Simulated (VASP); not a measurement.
# Ti2AlC (P6_3/mmc) in VASP: a series of runs

Ti2AlC is run at these levels: r2SCAN; tasks: single point.

Everything below comes from runs of VASP 6.6.1. Logs are shortened: lines on timing, memory, paths and dates and some standing lists are left out, and cuts for length are marked.

### 1 The cell of the first run

The structure is hexagonal, space group P6_3/mmc (No. 194). Conventional cell: a = 3.146 Å, b = 3.146 Å, c = 13.549 Å, α = 90.00°, β = 90.00°, γ = 120.00°. Within 3.0 Å of Ti (site symmetry 3m) lie 3 C at 2.14 Å and 3 Ti at 2.89 Å and 3 Al at 2.90 Å. Al (site symmetry -6m2) has 6 Ti at 2.90 Å and 6 Al at 3.15 Å and 6 C at 3.84 Å within 3.9 Å. Within 2.8 Å of C (site symmetry -3m) lie 6 Ti at 2.14 Å.

### 2 Single point, r2SCAN (biaxial strain in the a-b plane: +3.0 %, then relaxed in part)

POSCAR

```
Ti2AlC
1.0
    3.1463842821      0.0000000000      0.0000000000
   -1.5731921410      2.7248487183      0.0000000000
    0.0000000000      0.0000000000     13.5485306297
Ti Al C
4 2 2
Direct
    0.3333333333      0.6666666667      0.0828532991
    0.6666666667      0.3333333333      0.5828532991
    0.6666666667      0.3333333333      0.9171467009
    0.3333333333      0.6666666667      0.4171467009
    0.3333333333      0.6666666667      0.7500000000
    0.6666666667      0.3333333333      0.2500000000
    0.0000000000      0.0000000000      0.0000000000
    0.0000000000      0.0000000000      0.5000000000
```

INCAR.step1

```
SYSTEM = Ti2AlC
ALGO = Normal
EDIFF = 1E-5
ENCUT = 910
GGA = PE
GGA_COMPAT = .FALSE.
ISMEAR = 0
LASPH = .TRUE.
LCHARG = .FALSE.
LREAL = .FALSE.
LWAVE = .TRUE.
NBANDS = 41
NELM = 120
PREC = Accurate
SIGMA = 0.1
```

INCAR.step2

```
SYSTEM = Ti2AlC
ALGO = Normal
EDIFF = 1E-6
ENCUT = 910
GGA_COMPAT = .FALSE.
ISIF = 2
ISMEAR = 0
ISTART = 1
LASPH = .TRUE.
LCHARG = .FALSE.
LMIXTAU = .TRUE.
LREAL = .FALSE.
LWAVE = .FALSE.
METAGGA = R2SCAN
NBANDS = 41
NELM = 120
PREC = Accurate
SIGMA = 0.1
```

KPOINTS

```
k-points
0
G
  12 12 4
  0 0 0
```

Potentials or basis: VASP PAW PBE potentials, release 64 (Ti_sv, Al, C_h).

Started as:

```
$ cat potpaw_PBE.64/Ti_sv/POTCAR potpaw_PBE.64/Al/POTCAR potpaw_PBE.64/C_h/POTCAR > POTCAR
$ cp INCAR.step1 INCAR
$ mpirun -np 1 vasp_std > vasp.out
$ cp INCAR.step2 INCAR
$ mpirun -np 1 vasp_std > vasp.out
```

OUTCAR:

```text
SYSTEM = Ti2AlC
   EDIFF = 1E-6
   ENCUT = 910
   ISIF = 2
   ISMEAR = 0
   ISTART = 1
   LASPH = .TRUE.
   LREAL = .FALSE.
   METAGGA = R2SCAN
   NELM = 120
   PREC = Accurate

 ion  position               nearest neighbor table
   1  0.333  0.667  0.083-   7 2.14   7 2.14   7 2.14   3 2.89   3 2.89   3 2.89   6 2.90   6 2.90
                             6 2.90
   2  0.667  0.333  0.583-   8 2.14   8 2.14   8 2.14   4 2.89   4 2.89   4 2.89   5 2.90   5 2.90
                             5 2.90
   3  0.667  0.333  0.917-   7 2.14   7 2.14   7 2.14   1 2.89   1 2.89   1 2.89   5 2.90   5 2.90
                             5 2.90
   4  0.333  0.667  0.417-   8 2.14   8 2.14   8 2.14   2 2.89   2 2.89   2 2.89   6 2.90   6 2.90
                             6 2.90
   5  0.333  0.667  0.750-   2 2.90   3 2.90   2 2.90   3 2.90   2 2.90   3 2.90
   6  0.667  0.333  0.250-   1 2.90   4 2.90   1 2.90   4 2.90   1 2.90   4 2.90
   7  0.000  0.000  0.000-   1 2.14   3 2.14   1 2.14   3 2.14   3 2.14   1 2.14
   8  0.000  0.000  0.500-   2 2.14   4 2.14   4 2.14   2 2.14   2 2.14   4 2.14

  LATTYP: Found a hexagonal cell.
 ALAT       =     3.1463842821
 C/A-ratio  =     4.3060635367

  Lattice vectors:

 A1 = (   3.1463842821,   0.0000000000,   0.0000000000)
 A2 = (  -1.5731921410,   2.7248487183,   0.0000000000)
 A3 = (   0.0000000000,   0.0000000000,  13.5485306297)

Analysis of symmetry for initial positions (statically):
=====================================================================
 Subroutine PRICEL returns:
 Original cell was already a primitive cell.

 Routine SETGRP: Setting up the symmetry group for a
 hexagonal supercell.

 Subroutine GETGRP returns: Found 24 space group operations
 (whereof 12 operations were pure point group operations)
 out of a pool of 24 trial point group operations.

The static configuration has the point symmetry D_3d.
 The point group associated with its full space group is D_6h.

Analysis of symmetry for dynamics (positions and initial velocities):
=====================================================================
 Subroutine PRICEL returns:
 Original cell was already a primitive cell.

 Routine SETGRP: Setting up the symmetry group for a
 hexagonal supercell.

 Subroutine GETGRP returns: Found 24 space group operations
 (whereof 12 operations were pure point group operations)
 out of a pool of 24 trial point group operations.

The dynamic configuration has the point symmetry D_3d.
 The point group associated with its full space group is D_6h.

 Subroutine INISYM returns: Found 24 space group operations
 (whereof 12 operations are pure point group operations),
 and found     1 'primitive' translations

----------------------------------------------------------------------------------------

                                     Primitive cell

  volume of cell :     116.1573

  direct lattice vectors                    reciprocal lattice vectors
     3.146384282  0.000000000  0.000000000     0.317825132  0.183496426  0.000000000
    -1.573192141  2.724848718  0.000000000     0.000000000  0.366992851  0.000000000
     0.000000000  0.000000000 13.548530630     0.000000000  0.000000000  0.073808742

  length of vectors
     3.146384282  3.146384282 13.548530630     0.366992851  0.366992851  0.073808742

  position of ions in fractional coordinates (direct lattice)
     0.333333333  0.666666667  0.082853299
     0.666666667  0.333333333  0.582853299
     0.666666667  0.333333333  0.917146701
     0.333333333  0.666666667  0.417146701
     0.333333333  0.666666667  0.750000000
     0.666666667  0.333333333  0.250000000
     0.000000000  0.000000000  0.000000000
     0.000000000  0.000000000  0.500000000

  ion indices of the primitive-cell ions
   primitive index   ion index
                 1           1
                 2           2
                 3           3
                 4           4
                 5           5
                 6           6
                 7           7
                 8           8

----------------------------------------------------------------------------------------

 KPOINTS: k-points

Automatic generation of k-mesh.
 Grid dimensions read from file:
 generate k-points for:   12   12    4

 Generating k-lattice:

  Cartesian coordinates                     Fractional coordinates (reciprocal lattice)
     0.026485428  0.015291369  0.000000000     0.083333333  0.000000000  0.000000000
     0.000000000  0.030582738  0.000000000     0.000000000  0.083333333  0.000000000
     0.000000000  0.000000000  0.018452185     0.000000000  0.000000000  0.250000000

  Length of vectors
     0.030582738  0.030582738  0.018452185

  Shift w.r.t. Gamma in fractional coordinates (k-lattice)
     0.000000000  0.000000000  0.000000000

 Subroutine IBZKPT returns following result:
 ===========================================

 Found     57 irreducible k-points:

 Following reciprocal coordinates:
            Coordinates               Weight
  0.000000  0.000000  0.000000      1.000000
  0.083333  0.000000  0.000000      6.000000
  0.166667  0.000000  0.000000      6.000000
  0.250000  0.000000  0.000000      6.000000
  0.333333  0.000000  0.000000      6.000000
  0.416667  0.000000  0.000000      6.000000
[... 16 lines left out ...]
  0.250000  0.000000  0.250000     12.000000
  0.333333  0.000000  0.250000     12.000000
 [... further k-points ...]
   k-points           NKPTS =     57   k-points in BZ     NKDIM =     57   number of bands    NBANDS=     41
   number of dos      NEDOS =    301   number of ions     NIONS =      8
   total plane-waves  NPLWV = 143360
   dimension x,y,z NGX =    32 NGY =   32 NGZ =  140
   dimension x,y,z NGXF=    64 NGYF=   64 NGZF=  280
   ions per type =               4   2   2
   NGX,Y,Z   is equivalent  to a cutoff of  16.91, 16.91, 17.18 a.u.
   NGXF,Y,Z  is equivalent  to a cutoff of  33.82, 33.82, 34.36 a.u.
 SYSTEM =  Ti2AlC
   PREC   = accura    normal or accurate (medium, high low for compatibility)
   ISTART =      1    job   : 0-new  1-cont  2-samecut
   ICHARG =      0    charge: 1-file 2-atom 10-const
   ISPIN  =      1    spin polarized calculation?
   LNONCOLLINEAR =      F non collinear calculations
   LSORBIT =      F    spin-orbit coupling
   LASPH  =      T    aspherical Exc in radial PAW
   ENCUT  =  910.0 eV  66.88 Ry    8.18 a.u.   7.74  7.74 33.32*2*pi/ulx,y,z
   NELM   =    120;   NELMIN=  2; NELMDL=  0     # of ELM steps
   EDIFF  = 0.1E-05   stopping-criterion for ELM
   LREAL  =      F    real-space projection
   EDIFFG = 0.1E-04   stopping-criterion for IOM
   NSW    =      0    number of steps for IOM
   IBRION =     -1    ionic relax: 0-MD 1-quasi-New 2-CG
   NFREE  =      0    steps in history (QN), initial steepest desc. (CG)
   ISIF   =      2    stress and relaxation
   ISYM   =      2    0-nonsym 1-usesym 2-fastsym
   POTIM  = 0.5000    time-step for ionic-motion
   TEBEG  =    0.0;   TEEND  =   0.0 temperature during run
   PSTRESS=    0.0 pullay stress
   NELECT =      62.0000    total number of electrons
   NUPDOWN=      -1.0000    fix difference up-down
   EMIN   =  10.00;   EMAX   =-10.00  energy-range for DOS
   EFERMI =   0.00;   METHOD = LEGACY
   ISMEAR =     0;   SIGMA  =   0.10  broadening in eV -4-tet -1-fermi 0-gaus
   EFERMI_NEDOS =   21; number of points for ismear=-14 and -15
   IALGO  =     38    algorithm
   IMIX   =      4    mixing-type and parameters
     AMIX     =   0.40;   BMIX     =  1.00
     AMIX_MAG =   1.60;   BMIX_MAG =  1.00
  volume/ion in A,a.u.               =      14.52        97.98
  Fermi-wavevector in a.u.,A,eV,Ry     =   1.327975  2.509509 23.994118  1.763518
  Thomas-Fermi vector in A             =   2.457247
   LORBIT       =      0    0 simple, 1 ext, 2 COOP (PROOUT), +10 PAW based schemes
   METAGGA = R2SCAN    functional components
   LHFCALC =     F    Hartree Fock is set to
   AEXX    =    0.0000 exact exchange contribution
   IVDW    =     0    specifies the selected vdW correction
   LEPSILON=     F    determine dielectric tensor
   LRPA    =     F    only Hartree local field effects (RPA)
 non-spin polarized calculation
 Gauss-broadening in eV      SIGMA  =   0.10
  energy-cutoff  :      910.00
  volume of cell :      116.16
 maximum number of plane-waves:      7279
 NGX is ok and might be reduce to    32
   NGX = 15   NGY = 15   NGZ = 67

 number of electron      62.0000000 magnetization

 Free energy of the ion-electron system (eV)
  ---------------------------------------------------
  ext. energy  EPLUGINS =         0.00000000
  ---------------------------------------------------
  free energy    TOTEN  =       -91.34699137 eV

  energy without entropy =      -91.33322470  energy(sigma->0) =      -91.34010803

 E-fermi :   7.7306     XC(G=0): -12.0149

 val. band max:        7.7249079435   @ k =   0.2500   0.0833   0.0000
 cond. band min:       7.7399103664   @ k =   0.2500   0.2500   0.0000
 fundamental gap:      0.0150024229
 Fermi energy:         7.7305684140

 k-point     1 :       0.0000    0.0000    0.0000
  band No.  band energies     occupation
      1     -51.3411      2.00000
      2     -51.3410      2.00000
      3     -51.2674      2.00000
      4     -51.2674      2.00000
      5     -26.7969      2.00000
      6     -26.7944      2.00000
[... 33 lines left out ...]
     40      10.4783      0.00000
     41      10.5492      0.00000

 k-point     2 :       0.0833    0.0000    0.0000
  band No.  band energies     occupation
      1     -51.3376      2.00000
      2     -51.3376      2.00000
      3     -51.2662      2.00000
      4     -51.2662      2.00000
      5     -26.7910      2.00000
      6     -26.7886      2.00000
[... 957 lines left out ...]
     40      10.6774      0.00000
     41      10.7295      0.00000

 k-point    24 :       0.3333    0.0000    0.2500
  band No.  band energies     occupation
      1     -51.2992      2.00000
      2     -51.2992      2.00000
      3     -51.2568      2.00000
      4     -51.2567      2.00000
      5     -26.7438      2.00000
      6     -26.7429      2.00000
[... 33 lines left out ...]
     40      10.6671      0.00000
     41      10.6799      0.00000

 [... further k-points ...]

------------------------ aborting loop because EDIFF is reached ----------------------------------------

  FORCE on cell =-STRESS in cart. coord.  units (eV):
  Direction    XX          YY          ZZ          XY          YZ          ZX
  --------------------------------------------------------------------------------------
  -------------------------------------------------------------------------------------
  Total       -6.6804748     -6.6804748      0.2513125     -0.0000000      0.0000000      0.0000000
  in kB      -92.1449539    -92.1449539      3.4663974     -0.0000000      0.0000000      0.0000000
  external PRESSURE =     -60.2745035 kB  Pullay stress =       0.0000000 kB

 VOLUME and BASIS-vectors are now :
 -----------------------------------------------------------------------------
  energy-cutoff  :      910.00
  volume of cell :      116.16
      direct lattice vectors                 reciprocal lattice vectors
     3.146384282  0.000000000  0.000000000     0.317825132  0.183496426  0.000000000
    -1.573192141  2.724848718  0.000000000     0.000000000  0.366992851  0.000000000
     0.000000000  0.000000000 13.548530630     0.000000000  0.000000000  0.073808742

 POSITION                                       TOTAL-FORCE (eV/Angst)
 -----------------------------------------------------------------------------------
     -0.00000      1.81657      1.12254        -0.000000     -0.000000      0.090818
      1.57319      0.90828      7.89681         0.000000      0.000000      0.090818
      1.57319      0.90828     12.42599         0.000000      0.000000     -0.090818
     -0.00000      1.81657      5.65172         0.000000     -0.000000     -0.090818
     -0.00000      1.81657     10.16140         0.000000     -0.000000     -0.000000
      1.57319      0.90828      3.38713        -0.000000      0.000000     -0.000000
      0.00000      0.00000      0.00000         0.000000      0.000000     -0.000000
      0.00000      0.00000      6.77427         0.000000      0.000000     -0.000000
 -----------------------------------------------------------------------------------
    total drift:                               -0.000001      0.000000     -0.000000

  FREE ENERGIE OF THE ION-ELECTRON SYSTEM (eV)
  ---------------------------------------------------
  free  energy   TOTEN  =       -91.3469913668 eV

  energy  without entropy=      -91.3332247028  energy(sigma->0) =      -91.34010803
```

It took 43 min on 1 thread of Intel Xeon 6975P-C (Granite Rapids), shared host; peak memory 0.74 GiB.

Results:

* Free energy: -91.3470 eV
* Pressure: -6.0 GPa
* Largest force: 0.091 eV/Å
* Band gap on the k mesh: zero (bands 31 and 32 overlap by 1.84 eV)

Forces in eV/Å, atoms in the order of the input:
```
Ti   0.000  0.000  0.091
Ti   0.000  0.000  0.091
Ti   0.000  0.000 -0.091
Ti   0.000  0.000 -0.091
Al   0.000  0.000  0.000
Al   0.000  0.000  0.000
C    0.000  0.000  0.000
C    0.000  0.000  0.000
```

Stress tensor (GPa, compression positive):
```
-9.21  0.00  0.00
 0.00 -9.21  0.00
 0.00  0.00  0.35
```

Caveat: the cell differs from its parent crystal (biaxial strain in the a-b plane: +3.0 %, then relaxed in part); the stress differs along the axes, from -9 to 0 GPa; the PAW data sets were made with another functional, which shifts forces and pressure a little.

### 3 Single point, r2SCAN (biaxial strain in the a-b plane: -1.5 %, then relaxed in part)

POSCAR

```
Ti2AlC
1.0
    3.0089208911      0.0000000000      0.0000000000
   -1.5044604456      2.6058019297      0.0000000000
    0.0000000000      0.0000000000     13.8042444742
Ti Al C
4 2 2
Direct
    0.3333333333      0.6666666667      0.0837890922
    0.6666666667      0.3333333333      0.5837890922
    0.6666666667      0.3333333333      0.9162109078
    0.3333333333      0.6666666667      0.4162109078
    0.3333333333      0.6666666667      0.7500000000
    0.6666666667      0.3333333333      0.2500000000
    0.0000000000      0.0000000000      0.0000000000
    0.0000000000      0.0000000000      0.5000000000
```

INCAR.step1

```
ALGO = Normal
EDIFF = 1E-4
ENCUT = 520
GGA = PE
ISMEAR = 0
LASPH = T
LCHARG = F
LREAL = F
LWAVE = T
NBANDS = 41
NELM = 60
PREC = Accurate
SIGMA = 0.1
```

INCAR.step2

```
ALGO = Normal
EDIFF = 1E-6
ENCUT = 520
ISIF = 2
ISMEAR = 0
ISTART = 1
LASPH = T
LCHARG = F
LMIXTAU = T
LREAL = F
LWAVE = F
METAGGA = R2SCAN
NBANDS = 41
NELM = 60
PREC = Accurate
SIGMA = 0.1
```

KPOINTS

```
k-points
0
Gamma
  12 12 4
```

Potentials or basis: VASP PAW PBE potentials, release 64 (Ti_sv, Al, C).

Started as:

```
$ cat potpaw_PBE.64/Ti_sv/POTCAR potpaw_PBE.64/Al/POTCAR potpaw_PBE.64/C/POTCAR > POTCAR
$ cp INCAR.step1 INCAR
$ mpirun -np 1 vasp_std > vasp.out
$ cp INCAR.step2 INCAR
$ mpirun -np 1 vasp_std > vasp.out
```

It took 7.6 min on 1 thread of Intel Xeon 6975P-C (Granite Rapids), shared host; peak memory 0.39 GiB.

The run converged. Its results:

- Free energy: -91.4518 eV
- Pressure: 4.4 GPa
- Largest force: 0.101 eV/Å
- Band gap on the k mesh: zero (bands 31 and 32 overlap by 2.12 eV)

Forces on the atoms (eV/Å):
```
Ti   0.000  0.000  0.101
Ti   0.000  0.000  0.101
Ti   0.000  0.000 -0.101
Ti   0.000  0.000 -0.101
Al   0.000  0.000  0.000
Al   0.000  0.000  0.000
C    0.000  0.000  0.000
C    0.000  0.000  0.000
```

Stress tensor (GPa, compression positive):
```
6.32 0.00 0.00
0.00 6.32 0.00
0.00 0.00 0.47
```

Levels at points of the mesh, in eV from the Fermi level:
```tsv
k point	band 29	band 30	band 31	band 32	band 33	band 34	band 35	band 36
(0.00, 0.00, 0.00)	0.28	0.67	1.13	1.13	1.14	1.14	1.96	1.96
(0.50, 0.00, 0.00)	-1.38	-1.32	-0.89	-0.87	1.71	2.26	2.40	2.60
(0.00, 0.00, 0.50)	0.51	0.51	1.14	1.14	1.14	1.14	1.98	1.98
(0.50, 0.00, 0.50)	-1.34	-1.34	-0.88	-0.88	1.99	1.99	2.49	2.49
```

Caveat: the cell differs from its parent crystal (biaxial strain in the a-b plane: -1.5 %, then relaxed in part); the stress differs along the axes, from 0 to 6 GPa; the PAW data sets were made with another functional, which shifts forces and pressure a little.
